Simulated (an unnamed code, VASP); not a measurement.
# Cross-check of Si26AsC27 (Moissanite 3C) between VASP and the unnamed code

Wanted: the spread between two codes on one cell, functional and k mesh. The structure shown is the end of the VASP relaxation below.

Method: plane waves, with VASP 6.6.1 beside it; single point at PBEsol, in the unnamed code.

### Step 1. Set-up

The cell holds 54 atoms: 1 As, 26 Si and 27 C. Cell: a = 9.245 Å, b = 9.245 Å, c = 9.245 Å, α = 60.0°, β = 60.0°, γ = 60.0°. It derives from SiC (Moissanite 3C). Nearest the centre at fractional (0.000, 0.000, 0.000): As1 at 0.00 Å, C54 at 1.93 Å, C36 at 1.93 Å, C52 at 1.93 Å, C48 at 1.93 Å, Si3 at 3.10 Å, Si7 at 3.10 Å, Si16 at 3.10 Å. The cell carries charge +1.

### Step 2. VASP: relaxation, PBEsol

This run makes the geometry at which the two programs are then compared.

Lines of VASP's logs that name or quote its potential files are left out.

INCAR

```
SYSTEM = Si26AsC27
PREC = Normal
ENCUT = 400
EDIFF = 1E-05
NELM = 120
ISMEAR = 0
SIGMA = 0.05
LREAL = Auto
ALGO = Fast
GGA = PS
NELECT = 216
NBANDS = 152
LORBIT = 11
LWAVE = True
LCHARG = .FALSE.
KPAR = 4
NCORE = 2
IBRION = 2
NSW = 50
ISIF = 2
EDIFFG = -0.03
POTIM = 0.4
MAXMIX = 40
ISYM = 0
```

POSCAR

```
Si26AsC27
1.0
    0.0000000000      6.5370000000      6.5370000000
    6.5370000000      0.0000000000      6.5370000000
    6.5370000000      6.5370000000      0.0000000000
As Si C
1 26 27
Direct
    0.0018505500      0.9996659100      0.0019200700
    0.0060919900      0.9959565400      0.3313962600
    0.0034021200      0.9982710000      0.6659314500
    0.0006448000      0.3351975400      0.9994856400
    0.0000000000      0.3333333300      0.3333333300
    0.9980459400      0.3339452400      0.6688030300
    0.0012227100      0.6654813200      0.9975969600
    0.0059118700      0.6653749200      0.3333602600
    0.0000000000      0.6666666700      0.6666666700
    0.3352910100      0.9990396700      0.9990227900
    0.3333333300      0.0000000000      0.3333333300
    0.3316513600      0.0047249500      0.6713165300
    0.3333333300      0.3333333300      0.0000000000
    0.3333333300      0.3333333300      0.3333333300
    0.3333333300      0.3333333300      0.6666666700
    0.3320341400      0.6656423600      0.0014625100
    0.3333333300      0.6666666700      0.3333333300
    0.3333333300      0.6666666700      0.6666666700
    0.6642883300      0.0065750700      0.9974596300
    0.6631270000      0.0020991000      0.3311421600
    0.6666666700      0.0000000000      0.6666666700
    0.6685946300      0.3292633300      0.9989879800
    0.6666666700      0.3333333300      0.3333333300
    0.6666666700      0.3333333300      0.6666666700
    0.6666666700      0.6666666700      0.0000000000
    0.6666666700      0.6666666700      0.3333333300
    0.6666666700      0.6666666700      0.6666666700
    0.2500000000      0.2500000000      0.2500000000
    0.2500000000      0.2500000000      0.5833333300
    0.2500000000      0.2500000000      0.9166666700
    0.2500000000      0.5833333300      0.2500000000
    0.2500000000      0.5833333300      0.5833333300
    0.2500000000      0.5833333300      0.9166666700
    0.2500000000      0.9166666700      0.2500000000
    0.2500000000      0.9166666700      0.5833333300
    0.2436370600      0.9160800000      0.9190106900
    0.5833333300      0.2500000000      0.2500000000
    0.5833333300      0.2500000000      0.5833333300
    0.5833333300      0.2500000000      0.9166666700
    0.5833333300      0.5833333300      0.2500000000
    0.5833333300      0.5833333300      0.5833333300
    0.5833333300      0.5833333300      0.9166666700
    0.5833333300      0.9166666700      0.2500000000
    0.5833333300      0.9166666700      0.5833333300
    0.5833333300      0.9166666700      0.9166666700
    0.9166666700      0.2500000000      0.2500000000
    0.9166666700      0.2500000000      0.5833333300
    0.9130777500      0.2533415400      0.9200115000
    0.9166666700      0.5833333300      0.2500000000
    0.9166666700      0.5833333300      0.5833333300
    0.9166666700      0.5833333300      0.9166666700
    0.9215708200      0.9192306200      0.2433035300
    0.9166666700      0.9166666700      0.5833333300
    0.9181913800      0.9140558400      0.9192703000
```

KPOINTS

```
Automatic mesh
0
Gamma
2 2 2
0 0 0
```

The projector-augmented-wave data sets are As, Si and C (PBE family, release 64).

Launch:

```bash
mpirun -np 8 vasp_std
```

Numbers of over 12 decimals in the logs are rounded to 6 here.

The program printed:

```text
[banner, memory and clock lines left out]
running    8 mpi-ranks, on    1 nodes
[...]
|                                                                             |
|               ----> ADVICE to this user running VASP <----                  |
|                                                                             |
|     You enforced a specific xc type in the INCAR file but a different       |
|     [... a line on the potential file left out ...]
|     I HOPE YOU KNOW WHAT YOU ARE DOING!                                     |
|                                                                             |

 LDA part: xc-table for (Slater+PW92), standard interpolation
 POSCAR, INCAR and KPOINTS ok, starting setup
[...]
entering main loop
       N       E                     dE             d eps       ncg     rms          rms(c)
DAV:   1     0.492943452085E+03    0.49294E+03   -0.83572E+04  2432   0.104E+03
DAV:   2    -0.422105549837E+03   -0.91505E+03   -0.86645E+03  2976   0.211E+02
[...]
RMM:   9    -0.435289730475E+03    0.29849E+00   -0.61162E-01  2432   0.202E+00    0.793E-01
[...]
RMM:  14    -0.435286170510E+03   -0.20164E-04   -0.28554E-04  2463   0.324E-02    0.250E-02
RMM:  15    -0.435286163617E+03    0.68924E-05   -0.12271E-04  2429   0.207E-02    0.982E-03
RMM:  16    -0.435286164334E+03   -0.71625E-06   -0.15890E-05  1628   0.930E-03
   1 F= -.43528616E+03 E0= -.43528616E+03  d E =-.435286E+03
[... from here on, the cycles between the ionic steps are left out ...]
   2 F= -.43577283E+03 E0= -.43577283E+03  d E =-.486665E+00
   3 F= -.43582924E+03 E0= -.43582924E+03  d E =-.543076E+00
   4 F= -.43589045E+03 E0= -.43589045E+03  d E =-.612121E-01
   5 F= -.43589086E+03 E0= -.43589086E+03  d E =-.616195E-01
   6 F= -.43589727E+03 E0= -.43589727E+03  d E =-.641413E-02
   7 F= -.43589728E+03 E0= -.43589728E+03  d E =-.641589E-02
   8 F= -.43589881E+03 E0= -.43589881E+03  d E =-.153097E-02
   9 F= -.43589905E+03 E0= -.43589905E+03  d E =-.177684E-02
  10 F= -.43589994E+03 E0= -.43589994E+03  d E =-.888911E-03
 trial-energy change:   -0.000889  1 .order   -0.000840   -0.001366   -0.000314
 step:   1.2672(harm=  1.3457)  dis= 0.00243  next Energy=  -435.899977 (dE=-0.924E-03)
 reached required accuracy - stopping structural energy minimisation
 writing wavefunctions
```

OUTCAR, selected parts (step 2):

```text
  Total      -11.5646465    -11.5880762    -11.5787138      0.0323691      0.0179339      0.0358208
  in kB      -33.1648085    -33.2319996    -33.2051505      0.0928273      0.0514303      0.1027260
  external PRESSURE =     -33.2006528 kB  Pullay stress =       0.0000000 kB

 POSITION                                       TOTAL-FORCE (eV/Angst)
 -----------------------------------------------------------------------------------
      0.00236      6.53686      6.53904        -0.010056      0.019104     -0.018941
      2.19525      2.19883      0.01597         0.001461     -0.003583      0.000148
      4.34231      4.34261      0.01574        -0.005075      0.001612      0.001059
      2.19724      0.01414      2.19695        -0.002937      0.003971     -0.000973
      4.35728      2.18276      2.18176        -0.001417     -0.015755     -0.005196
      6.52671      4.34148      2.19724        -0.009373      0.002197     -0.005741
      4.34206      0.01392      4.34268         0.000503      0.001819      0.004329
      6.52450      2.19749      4.34260        -0.003125     -0.005876      0.003756
      8.71334      4.36276      4.36323         0.003598     -0.008145      0.004570
      0.01290      2.19769      2.19720         0.004062     -0.005538      0.005809
      2.17979      4.35919      2.18234         0.005238     -0.003800     -0.004989
      4.34282      6.52514      2.19721        -0.001888     -0.005244      0.002140
      2.18090      2.18122      4.35696         0.002215     -0.009005      0.002833
      4.35786      4.35845      4.35657        -0.000965     -0.002235      0.007584
[...]
-----------------------------------------------------------------------------------
    total drift:                               -0.017783     -0.031260     -0.018956

  FREE ENERGIE OF THE ION-ELECTRON SYSTEM (eV)
  ---------------------------------------------------
  free  energy   TOTEN  =      -435.8999414514 eV

  energy  without entropy=     -435.8999414514  energy(sigma->0) =     -435.89994145

 reached required accuracy - stopping structural energy minimisation

[... 1 further part left out ...]
```

The cell is charged against a uniform background. The gap is read on the k-mesh alone, so it is an upper bound where the band edges lie off the mesh. The PAW data sets were made with PBE, which is usual practice but a small mismatch for other functionals.

(Part 1 of 2 ends here.)

[Lines on the potential files, build, host, timing and source positions are cut from VASP's logs without a mark.]

[Logs are printed without paths, hosts, clocks, repeated set-up lines and the standing remarks that a program may print on its own settings, such as how far it seeks lower states.]

[Hosts, paths, dates, database ids (printed as entryN), source tags and the programs' standing remarks are cut or masked in the printed files.]
